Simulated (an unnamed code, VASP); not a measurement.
# AlRu in two plane-wave programs, part 2 of 2

One calculation is typed for both programs; each brings its own data sets. How far apart do they land? The cell is taken from a series of runs on this material, whose earlier steps may have relaxed, scaled, displaced or heated it; both programs get it as it stands.

VASP 6.6.1 and the unnamed code.

So far: Set-up; the unnamed code: zone-centre phonons, PBEsol.

## (3) VASP: zone-centre phonons, PBEsol

Level of this step: PBEsol; plane waves and PAW (Al, Ru_pv) (VASP).

The same cell, functional, mesh and smearing now go to VASP, with its own data sets.

Lines of VASP's logs that name or quote its potential files are left out.

The input, INCAR:

```
SYSTEM = AlRu
PREC = Accurate
ENCUT = 500
EDIFF = 1E-08
NELM = 120
ISMEAR = 1
SIGMA = 0.2
LREAL = .FALSE.
ALGO = Normal
GGA = PS
NBANDS = 14
LASPH = .TRUE.
LORBIT = 11
LWAVE = .FALSE.
LCHARG = .FALSE.
ISIF = 2
IBRION = 8
GGA_COMPAT = .FALSE.
KPAR = 2
```

The input, POSCAR:

```
AlRu
1.0
    2.9239693197     -0.0670031294      0.0000000000
   -0.0670031294      2.9239693197      0.0000000000
    0.0000000000      0.0000000000      3.0333847968
Al Ru
1 1
Direct
    0.0000000000      0.0000000000      0.0000000000
    0.5000000000      0.5000000000      0.5000000000
```

The input, KPOINTS:

```
Automatic mesh
0
Gamma
16 16 16
0 0 0
```

Potentials, in the order of the species: Al and Ru_pv (PBE family, release 64).

Started as:

```console
$ mpirun -np 2 vasp_std
```

Numbers of over 12 decimals in the logs are rounded to 6 here.

What it wrote:

```text
[banner, memory and clock lines left out]
running    2 mpi-ranks, on    1 nodes
 distrk:  each k-point on    1 cores,    2 groups
 distr:  one band on    1 cores,    1 groups

 POSCAR found type information on POSCAR AlRu
 POSCAR found :  2 types and       2 ions
|                                                                             |
|               ----> ADVICE to this user running VASP <----                  |
|                                                                             |
|     You enforced a specific xc type in the INCAR file but a different       |
|     [... a line on the potential file left out ...]
|     I HOPE YOU KNOW WHAT YOU ARE DOING!                                     |
|                                                                             |

 LDA part: xc-table for (Slater+PW92), standard interpolation
 POSCAR, INCAR and KPOINTS ok, starting setup
 FFT: planning ... GRIDC
 FFT: planning ... GRID_SOFT
 FFT: planning ... GRID
 WAVECAR not read
 entering main loop
       N       E                     dE             d eps       ncg     rms          rms(c)
DAV:   1     0.112641841811E+03    0.11264E+03   -0.92116E+03 18892   0.110E+03
DAV:   2    -0.143780810738E+02   -0.12702E+03   -0.12130E+03 20358   0.316E+02
DAV:   3    -0.162553982815E+02   -0.18773E+01   -0.18666E+01 22524   0.408E+01
DAV:   4    -0.162707327038E+02   -0.15334E-01   -0.15330E-01 23276   0.372E+00
DAV:   5    -0.162710131779E+02   -0.28047E-03   -0.28046E-03 23518   0.439E-01    0.141E+01
DAV:   6    -0.155690174472E+02    0.70200E+00   -0.30049E+00 19044   0.200E+01    0.248E+00
DAV:   7    -0.154938873752E+02    0.75130E-01   -0.22820E-01 19668   0.566E+00    0.227E+00
DAV:   8    -0.154752176351E+02    0.18670E-01   -0.20543E-02 23766   0.116E+00    0.220E-01
DAV:   9    -0.154750150220E+02    0.20261E-03   -0.68315E-04 22540   0.167E-01    0.145E-01
DAV:  10    -0.154750050925E+02    0.99296E-05   -0.37662E-05 23498   0.703E-02    0.152E-02
DAV:  11    -0.154750029852E+02    0.21073E-05   -0.56779E-06 23358   0.282E-02    0.892E-03
DAV:  12    -0.154750027806E+02    0.20456E-06   -0.18858E-07 23260   0.475E-03    0.180E-03
DAV:  13    -0.154750026479E+02    0.13274E-06   -0.72698E-09 18236   0.898E-04    0.407E-04
DAV:  14    -0.154750026320E+02    0.15896E-07   -0.67625E-10 16818   0.259E-04    0.534E-05
DAV:  15    -0.154750026290E+02    0.30045E-08   -0.11549E-10 15672   0.106E-04
   1 F= -.15475003E+02 E0= -.15474629E+02  d E =-.112052E-02
 Linear response reoptimize wavefunctions to high precision
DAV:   1    -0.154750026293E+02   -0.38381E-09   -0.28799E-11 16806   0.460E-05
DAV:   2    -0.154750026293E+02   -0.13642E-11   -0.90614E-12 14736   0.216E-05
 Linear response DOF=           4
 Linear response progress:
  Degree of freedom:   1/  4
       N       E                     dE             d eps       ncg     rms          rms(c)
RMM:   1    -0.637653647936E-02   -0.63765E-02    0.37593E-03 61309   0.110E+00
RMM:   2    -0.596437172441E-02    0.41216E-03   -0.40677E-04 49426   0.147E-01    0.600E-02
RMM:   3    -0.592276230354E-02    0.41609E-04   -0.14891E-04 48454   0.762E-02    0.291E-02
RMM:   4    -0.599303826332E-02   -0.70276E-04   -0.78396E-05 52037   0.521E-02    0.703E-03
RMM:   5    -0.599931097756E-02   -0.62727E-05   -0.23492E-06 50370   0.145E-02    0.177E-03
RMM:   6    -0.600219269320E-02   -0.28817E-05   -0.17312E-07 57026   0.374E-03    0.799E-04
RMM:   7    -0.600117365996E-02    0.10190E-05   -0.18822E-08 53510   0.108E-03    0.116E-04
RMM:   8    -0.600145675350E-02   -0.28309E-06   -0.22323E-09 56476   0.304E-04    0.705E-05
RMM:   9    -0.600153493837E-02   -0.78185E-07   -0.60924E-10 58511   0.950E-05    0.330E-05
RMM:  10    -0.600154141794E-02   -0.64796E-08    0.67200E-10 59613   0.291E-05    0.346E-06
 first order change of Fermi-energy  -0.18031E-03
 force on displaced ion       1 direction 1 :  -8.553  -1.629   0.000
 Linear response progress:
  Degree of freedom:   2/  4
       N       E                     dE             d eps       ncg     rms          rms(c)
RMM:   1    -0.711978238484E-02   -0.71198E-02    0.73394E-03 34163   0.122E+00
RMM:   2    -0.667168464675E-02    0.44810E-03   -0.48566E-04 27935   0.160E-01    0.665E-02
RMM:   3    -0.659793662079E-02    0.73748E-04   -0.22266E-04 27157   0.900E-02    0.307E-02
RMM:   4    -0.667346610327E-02   -0.75529E-04   -0.10216E-04 29089   0.578E-02    0.776E-03
RMM:   5    -0.667922707582E-02   -0.57610E-05   -0.31670E-06 28026   0.167E-02    0.212E-03
RMM:   6    -0.668363802674E-02   -0.44110E-05   -0.30446E-07 31534   0.464E-03    0.904E-04
RMM:   7    -0.668208590263E-02    0.15521E-05   -0.32337E-08 29546   0.130E-03    0.130E-04
RMM:   8    -0.668237893500E-02   -0.29303E-06   -0.44333E-09 31249   0.358E-04    0.911E-05
RMM:   9    -0.668246455676E-02   -0.85622E-07   -0.14776E-10 33195   0.103E-04    0.294E-05
RMM:  10    -0.668247109881E-02   -0.65420E-08   -0.18882E-10 31729   0.353E-05    0.345E-06
 first order change of Fermi-energy  -0.16676E-03
 force on displaced ion       1 direction 3 :   0.000   0.000  -9.113
 Linear response progress:
  Degree of freedom:   3/  4
       N       E                     dE             d eps       ncg     rms          rms(c)
RMM:   1    -0.538809753044E+00   -0.53881E+00    0.36907E+00 33830   0.643E+01
RMM:   2    -0.647612864180E+00   -0.10880E+00   -0.11739E-01 48434   0.306E+00    0.160E-01
RMM:   3    -0.647594166661E+00    0.18698E-04   -0.21074E-03 57729   0.364E-01    0.899E-02
RMM:   4    -0.646913399246E+00    0.68077E-03   -0.23442E-04 58573   0.147E-01    0.225E-02
RMM:   5    -0.646830809017E+00    0.82590E-04   -0.19118E-05 62082   0.374E-02    0.950E-03
RMM:   6    -0.646775362753E+00    0.55446E-04   -0.21650E-06 64286   0.118E-02    0.130E-03
RMM:   7    -0.646773302124E+00    0.20606E-05   -0.36870E-07 63368   0.299E-03    0.443E-04
RMM:   8    -0.646773879800E+00   -0.57768E-06   -0.20207E-07 64450   0.129E-03    0.133E-04
RMM:   9    -0.646774644652E+00   -0.76485E-06   -0.14461E-07 70761   0.497E-04    0.755E-05
RMM:  10    -0.646775976503E+00   -0.13319E-05   -0.63312E-08 65901   0.273E-04    0.189E-05
RMM:  11    -0.646775810924E+00    0.16558E-06   -0.48045E-08 66982   0.170E-04    0.561E-06
RMM:  12    -0.646775777818E+00    0.33106E-07   -0.18824E-08 67465   0.110E-04    0.162E-06
RMM:  13    -0.646775758781E+00    0.19038E-07   -0.17987E-08 71308   0.804E-05    0.747E-07
RMM:  14    -0.646775773419E+00   -0.14638E-07   -0.87082E-09 64674   0.662E-05    0.323E-07
RMM:  15    -0.646775782435E+00   -0.90165E-08   -0.74185E-09 62508   0.583E-05    0.192E-07
 first order change of Fermi-energy   0.89998E-03
 force on displaced ion       2 direction 1 :  -8.558  -1.633   0.000
 Linear response progress:
  Degree of freedom:   4/  4
       N       E                     dE             d eps       ncg     rms          rms(c)
RMM:   1    -0.547410857171E+00   -0.54741E+00    0.37758E+00 19257   0.641E+01
RMM:   2    -0.655532006077E+00   -0.10812E+00   -0.11715E-01 27360   0.302E+00    0.168E-01
RMM:   3    -0.655631190154E+00   -0.99184E-04   -0.20937E-03 32178   0.353E-01    0.946E-02
RMM:   4    -0.655073375970E+00    0.55781E-03   -0.23653E-04 32058   0.147E-01    0.223E-02
RMM:   5    -0.654979140550E+00    0.94235E-04   -0.20033E-05 34518   0.376E-02    0.108E-02
RMM:   6    -0.654900789966E+00    0.78351E-04   -0.21666E-06 35041   0.117E-02    0.103E-03
RMM:   7    -0.654899690615E+00    0.10994E-05   -0.61820E-07 35810   0.266E-03    0.358E-04
RMM:   8    -0.654901458760E+00   -0.17681E-05   -0.16870E-07 35905   0.103E-03    0.155E-04
RMM:   9    -0.654902610919E+00   -0.11522E-05   -0.15892E-07 37359   0.509E-04    0.649E-05
RMM:  10    -0.654903821658E+00   -0.12107E-05   -0.76172E-08 37609   0.290E-04    0.147E-05
RMM:  11    -0.654903801732E+00    0.19926E-07   -0.53169E-08 38621   0.165E-04    0.422E-06
RMM:  12    -0.654903743186E+00    0.58546E-07   -0.27000E-08 37583   0.116E-04    0.172E-06
RMM:  13    -0.654903714175E+00    0.29012E-07   -0.20146E-08 37437   0.864E-05    0.128E-06
RMM:  14    -0.654903725815E+00   -0.11641E-07   -0.14444E-08 36631   0.703E-05    0.864E-07
RMM:  15    -0.654903744219E+00   -0.18404E-07   -0.12010E-08 36749   0.619E-05    0.337E-07
RMM:  16    -0.654903737631E+00    0.65884E-08   -0.91149E-09 31744   0.554E-05    0.414E-07
 first order change of Fermi-energy   0.20880E-02
 force on displaced ion       2 direction 3 :  -0.000   0.000  -9.126
 Linear response finished
```

From OUTCAR (step 3):

```text
ion  position               nearest neighbor table
   1  0.000  0.000  0.000-   2 2.53   2 2.53   2 2.53   2 2.53   2 2.60   2 2.60   2 2.60   2 2.60

  LATTYP: Found a base centered orthorhombic cell.
 ALAT       =     4.0403603336
 B/A-ratio  =     1.0469050909
 C/A-ratio  =     0.7507708586

 Subroutine GETGRP returns: Found  8 space group operations
 (whereof  8 operations were pure point group operations)

The static configuration has the point symmetry D_2h.

 Found    657 irreducible k-points:

   k-points           NKPTS =    657   k-points in BZ     NKDIM =    657   number of bands    NBANDS=     14

   dimension x,y,z NGX =    24 NGY =   24 NGZ =   24
   dimension x,y,z NGXF=    48 NGYF=   48 NGZF=   48

   ENCUT  =  500.0 eV  36.75 Ry    6.06 a.u.   5.33  5.33  5.53*2*pi/ulx,y,z

   NELECT =      17.0000    total number of electrons

 k-points in reciprocal lattice and weights: Automatic mesh
   0.00000000  0.00000000  0.00000000       0.000
   0.06250000  0.00000000  0.00000000       0.001
   0.12500000  0.00000000  0.00000000       0.001
   0.18750000  0.00000000  0.00000000       0.001
   0.25000000  0.00000000  0.00000000       0.001
   0.31250000  0.00000000  0.00000000       0.001
   0.37500000  0.00000000  0.00000000       0.001
   0.43750000  0.00000000  0.00000000       0.001
   0.50000000  0.00000000  0.00000000       0.000
[...]
-0.43750000  0.43750000  0.50000000       0.000
   0.50000000  0.50000000  0.50000000       0.000

 average (electrostatic) potential at core
       1 -67.7635       2 -67.5624

  Total        1.0571987      1.0571987      0.0198959      1.0386846      0.0000000      0.0000000
  in kB       65.3464771     65.3464771      1.2297864     64.2021034      0.0000000      0.0000000
  external PRESSURE =      43.9742469 kB  Pullay stress =       0.0000000 kB

  energy-cutoff  :      500.00
  volume of cell :       25.92
      direct lattice vectors                 reciprocal lattice vectors
     2.923969320 -0.067003129  0.000000000     0.342180533  0.007841110  0.000000000
    -0.067003129  2.923969320  0.000000000     0.007841110  0.342180533  0.000000000
     0.000000000  0.000000000  3.033384797     0.000000000  0.000000000  0.329664737

 POSITION                                       TOTAL-FORCE (eV/Angst)
 -----------------------------------------------------------------------------------
      0.00000      0.00000      0.00000         0.000000      0.000000      0.000000
      1.42848      1.42848      1.51669        -0.000000      0.000000      0.000000
 -----------------------------------------------------------------------------------
    total drift:                                0.000000     -0.000000     -0.000000

 Eigenvectors and eigenvalues of the dynamical matrix
 ----------------------------------------------------

   1 f  =   10.810947 THz    67.927185 2PiTHz  360.614384 cm-1    44.710465 meV
             X         Y         Z           dx          dy          dz
      0.000000  0.000000  0.000000     0.628154    0.628154    0.000000
      1.428483  1.428483  1.516692    -0.324688   -0.324688   -0.000000

   2 f  =   10.228287 THz    64.266224 2PiTHz  341.178937 cm-1    42.300778 meV
             X         Y         Z           dx          dy          dz
      0.000000  0.000000  0.000000    -0.000000   -0.000000    0.888297
      1.428483  1.428483  1.516692     0.000000    0.000000   -0.459269

   3 f  =    8.914075 THz    56.008783 2PiTHz  297.341524 cm-1    36.865634 meV
             X         Y         Z           dx          dy          dz
      0.000000  0.000000  0.000000     0.628196   -0.628196   -0.000000
      1.428483  1.428483  1.516692    -0.324606    0.324606    0.000000

   4 f/i=    0.000367 THz     0.002307 2PiTHz    0.012249 cm-1     0.001519 meV
             X         Y         Z           dx          dy          dz
      0.000000  0.000000  0.000000    -0.324606    0.324606    0.000000
      1.428483  1.428483  1.516692    -0.628196    0.628196    0.000000

   5 f/i=    0.001841 THz     0.011568 2PiTHz    0.061413 cm-1     0.007614 meV
             X         Y         Z           dx          dy          dz
      0.000000  0.000000  0.000000     0.324688    0.324688    0.000000
      1.428483  1.428483  1.516692     0.628154    0.628154    0.000000

   6 f/i=    0.002797 THz     0.017571 2PiTHz    0.093283 cm-1     0.011566 meV
             X         Y         Z           dx          dy          dz
      0.000000  0.000000  0.000000    -0.000000   -0.000000    0.459269
      1.428483  1.428483  1.516692    -0.000000   -0.000000    0.888297

 ELASTIC MODULI CONTR FROM IONIC RELAXATION (kBar)
 Direction    XX          YY          ZZ          XY          YZ          ZX
 --------------------------------------------------------------------------------
 XX           0.0000      0.0000      0.0000      0.0000      0.0000      0.0000
 YY           0.0000      0.0000      0.0000      0.0000      0.0000      0.0000
 ZZ           0.0000      0.0000      0.0000      0.0000      0.0000      0.0000
 XY           0.0000      0.0000      0.0000      0.0000      0.0000      0.0000
 YZ           0.0000      0.0000      0.0000      0.0000      0.0000      0.0000
 ZX           0.0000      0.0000      0.0000      0.0000      0.0000      0.0000
 --------------------------------------------------------------------------------
```

This run has no spin polarisation. Its electron count is odd, so without a moment it is a metal by construction.

## (4) Comparison

Known differences besides the potentials themselves: the data sets hold 19 valence electrons in the unnamed code (on its PAW soft_1 files) and 17 in VASP; the cutoff is 420 eV in the unnamed code and 500 eV in VASP; the unnamed code makes its cores anew for this functional, VASP keeps those of its PBE data sets. Total energies have different zeros and are not compared.

Compared:

```csv
quantity,unnamed code,VASP,difference
optical mode 1 (cm⁻¹),295.9,297.3,-0.48 %
optical mode 2 (cm⁻¹),339.3,341.2,-0.55 %
optical mode 3 (cm⁻¹),358.7,360.6,-0.53 %
```

Modes are paired by rising frequency, not by their patterns, so a pair may set unlike modes beside each other; they are those without the splitting of longitudinal modes.

## (5) What came out

| Quantity | Value |
| --- | --- |
| r.m.s. difference of the optical zone-centre modes, each program's sorted by frequency (zone-centre phonons, PBEsol) | 1.7 cm⁻¹ |
| difference in optical mode 2 (zone-centre phonons, PBEsol) | -0.5 % |

**Reading.** The r.m.s. difference of the optical zone-centre modes, each program's sorted by frequency is 1.7 cm⁻¹ (zone-centre phonons, PBEsol). The data sets hold unlike numbers of valence electrons (19 in the unnamed code and 17 in VASP), so part of the differences may come from the potentials. Among the rows given in per cent, the largest difference of the zone-centre phonons, PBEsol pair is in optical mode 2, -0.5 %. Such differences can come from data sets, numerical settings and the points named under the comparisons, not from the functional's error against experiment.

[Lines on the potential files, build, host, timing and source positions are cut from VASP's logs without a mark.]

[Logs are printed without paths, hosts, clocks, repeated set-up lines and the standing remarks that a program may print on its own settings, such as how far it seeks lower states.]

[Hosts, paths, dates, database ids (printed as entryN), source tags and the programs' standing remarks are cut or masked in the printed files.]

[VASP runs that did not converge can be left out without a line of their own.]
